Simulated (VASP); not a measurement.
Crystal: TaSeS.

```
Ta Se S
1.0
     3.43333    0.00000    0.00000
    -1.71666    2.97335    0.00000
     0.00000    0.00000    6.39995
Ta Se S
1 1 1
Direct
  0.00000 0.00000 0.01060
  0.66667 0.33333 0.74391
  0.33333 0.66667 0.24549
```

The cell comes from a database or a generator and needn't be the stable form of this composition.

| Item | Value |
| --- | --- |
| Program | VASP 6.6.1 |
| Task | relaxation of cell and atoms |
| Functional | r2SCAN |
| Potentials or basis | VASP PAW PBE potentials, release 64 (Ta_pv, Se, S) |
| Cutoff | 600 eV |
| k mesh | 9 × 9 × 4 |
| Occupations | gaussian, width 0.05 eV |
| Spin | no spin polarisation |

At the start: pressure -1.6 GPa; volume 21.78 Å³/atom.

How do energy, volume and symmetry change on relaxing?

Over 22 steps the energy falls by 4.5 meV/atom and the volume is 21.88 Å³/atom (+0.5 %); space group P3m1 (No. 156, to 0.05 Å).

Step by step:
| step | energy change (eV) | largest force (eV/Å) | pressure (GPa) | volume (Å³) |
| --- | --- | --- | --- | --- |
| 1 | 0.0000 | 0.4607 | -1.64 | 65.33 |
| 2 | 0.0126 | 0.5807 | 4.07 | 63.24 |
| 3 | -0.0105 | 0.0631 | 0.54 | 64.48 |
| 4 | -0.0130 | 0.0419 | 0.06 | 64.92 |
| 5 | -0.0130 | 0.0381 | -0.01 | 64.99 |
| 6 | -0.0131 | 0.0140 | 0.09 | 65.00 |
| 7 | -0.0131 | 0.0193 | 0.12 | 65.00 |
| 8 | -0.0132 | 0.0253 | 0.09 | 65.03 |
| 9 | -0.0132 | 0.0424 | 0.02 | 65.15 |
| 10 | -0.0133 | 0.0763 | -0.13 | 65.38 |
| 11 | -0.0133 | 0.0734 | -0.08 | 65.40 |
| 12 | -0.0134 | 0.0638 | -0.11 | 65.46 |
| 13 | -0.0135 | 0.0449 | -0.08 | 65.60 |
| 14 | -0.0136 | 0.0153 | -0.02 | 65.86 |
| 15 | -0.0136 | 0.0226 | -0.04 | 65.74 |
| 16 | -0.0136 | 0.0171 | -0.04 | 65.78 |
| 17 | -0.0136 | 0.0197 | -0.05 | 65.76 |
| 18 | -0.0136 | 0.0213 | -0.06 | 65.75 |
| 19 | -0.0136 | 0.0145 | -0.03 | 65.71 |
| 20 | -0.0136 | 0.0136 | 0.07 | 65.62 |
| 21 | -0.0136 | 0.0134 | 0.05 | 65.65 |
| 22 | -0.0136 | 0.0051 | 0.00 | 65.64 |

Final structure:
```
Ta Se S
1.0
     3.44501    0.00000    0.00000
    -1.72251    2.98347    0.00000
     0.00000    0.00000    6.38612
Ta Se S
1 1 1
Direct
  0.00000 0.00000 0.01047
  0.66667 0.33333 0.74868
  0.33333 0.66667 0.24085
```

Caveat: the PAW data sets were made with another functional, which shifts forces and pressure a little.

Run time: the r2SCAN cell relaxation behind this (3 atoms in its input) took 22 min (wall time) on one MPI rank of Intel Xeon Platinum 8488C (Sapphire Rapids). Launch command: `mpirun -np 1 vasp_std > vasp.out`. The host was shared with other jobs, which can slow a run.
